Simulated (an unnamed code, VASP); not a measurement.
## One calculation of GdZn, two programs

The input INCAR:

```
SYSTEM = GdZn
  PREC = Accurate
  ENCUT = 600
  EDIFF = 1E-7
  ISMEAR = -1
  SIGMA = 0.15
  LREAL = .FALSE.
  LASPH = .TRUE.
  NELM = 150
  ALGO = Normal
  ISIF = 3
  LWAVE = .FALSE.
  LCHARG = .FALSE.
  ISPIN = 2
  MAGMOM = 4.9 0
  LORBIT = 11
  LMAXMIX = 6
  GGA = B5
  ALDAX = 1.0
  AGGAX = 1.0
  AGGAC = 1.0
  ALDAC = 0.0
  IVDW = 12
  VDW_S6 = 1.0
  VDW_S8 = 2.6996
  VDW_A1 = 0.4298
  VDW_A2 = 4.2359
  IBRION = 2
  NSW = 80
  EDIFFG = -0.005
```

The input KPOINTS:

```
regular mesh
0
G
  10 10 10
  0 0 0
```

The input POSCAR:

```
GdZn
1.0
    3.6180000000      0.0000000000      0.0000000000
    0.0000000000      3.6180000000      0.0000000000
    0.0000000000      0.0000000000      3.6180000000
Gd Zn
1 1
Direct
    0.0000000000      0.0000000000      0.0000000000
    0.5000000000      0.5000000000      0.5000000000
```

Input for the unnamed code:

```yaml
crystal:
  lattice:
    bravais: cubic
    a: 3.618
  space_group: 221
  atoms:
    - { symbol: Gd, position: [0.0, 0.0, 0.0] }
    - { symbol: Zn, position: [0.5, 0.5, 0.5] }
kpoints:
  mp_grid:
    grid: [10, 10, 10]
    shift: [0.0, 0.0, 0.0]
hamiltonian:
  xc: blyp
  dispersion: d3bj
magnetization:
  spin_polarized: true
  per_species:
    Gd: 4.9
scf:
  occupations:
    method: fermi_dirac
    width: 0.15
relax:
  f_tol: 0.005
  cell: {}
```

Alike in both runs: task relaxation of cell and atoms; functional BLYP; dispersion D3(BJ); k mesh 10 × 10 × 10; occupations fermi-dirac, width 0.15 eV; collinear spin.

|  | VASP | unnamed code |
| --- | --- | --- |
| version | VASP 6.6.1 | unnamed code |
| potentials or method | VASP PAW PBE potentials, release 64 (Gd, Zn) | plane waves, PAW |
| plane-wave cutoff (eV) | 600 | 420 |
| valence electrons in the cell | 30 | 30 |

```tsv
	VASP	unnamed code	unnamed code less VASP
net moment per atom (μB)	3.62	3.62	+0.006
size of the moment on the site where the two differ most (μB)	6.83	7.01	+0.185
relaxed volume (Å³/atom)	21.97	21.90	-0.067
relaxed length of the cell vector where the two differ most in proportion (Å)	3.529	3.525	-0.0036
```

VASP's potentials were made for PBE, not for BLYP. Site moments also hang on the region over which each program counts them. The unnamed code's warnings: given moment on shells.

Spin-orbit coupling is off throughout.
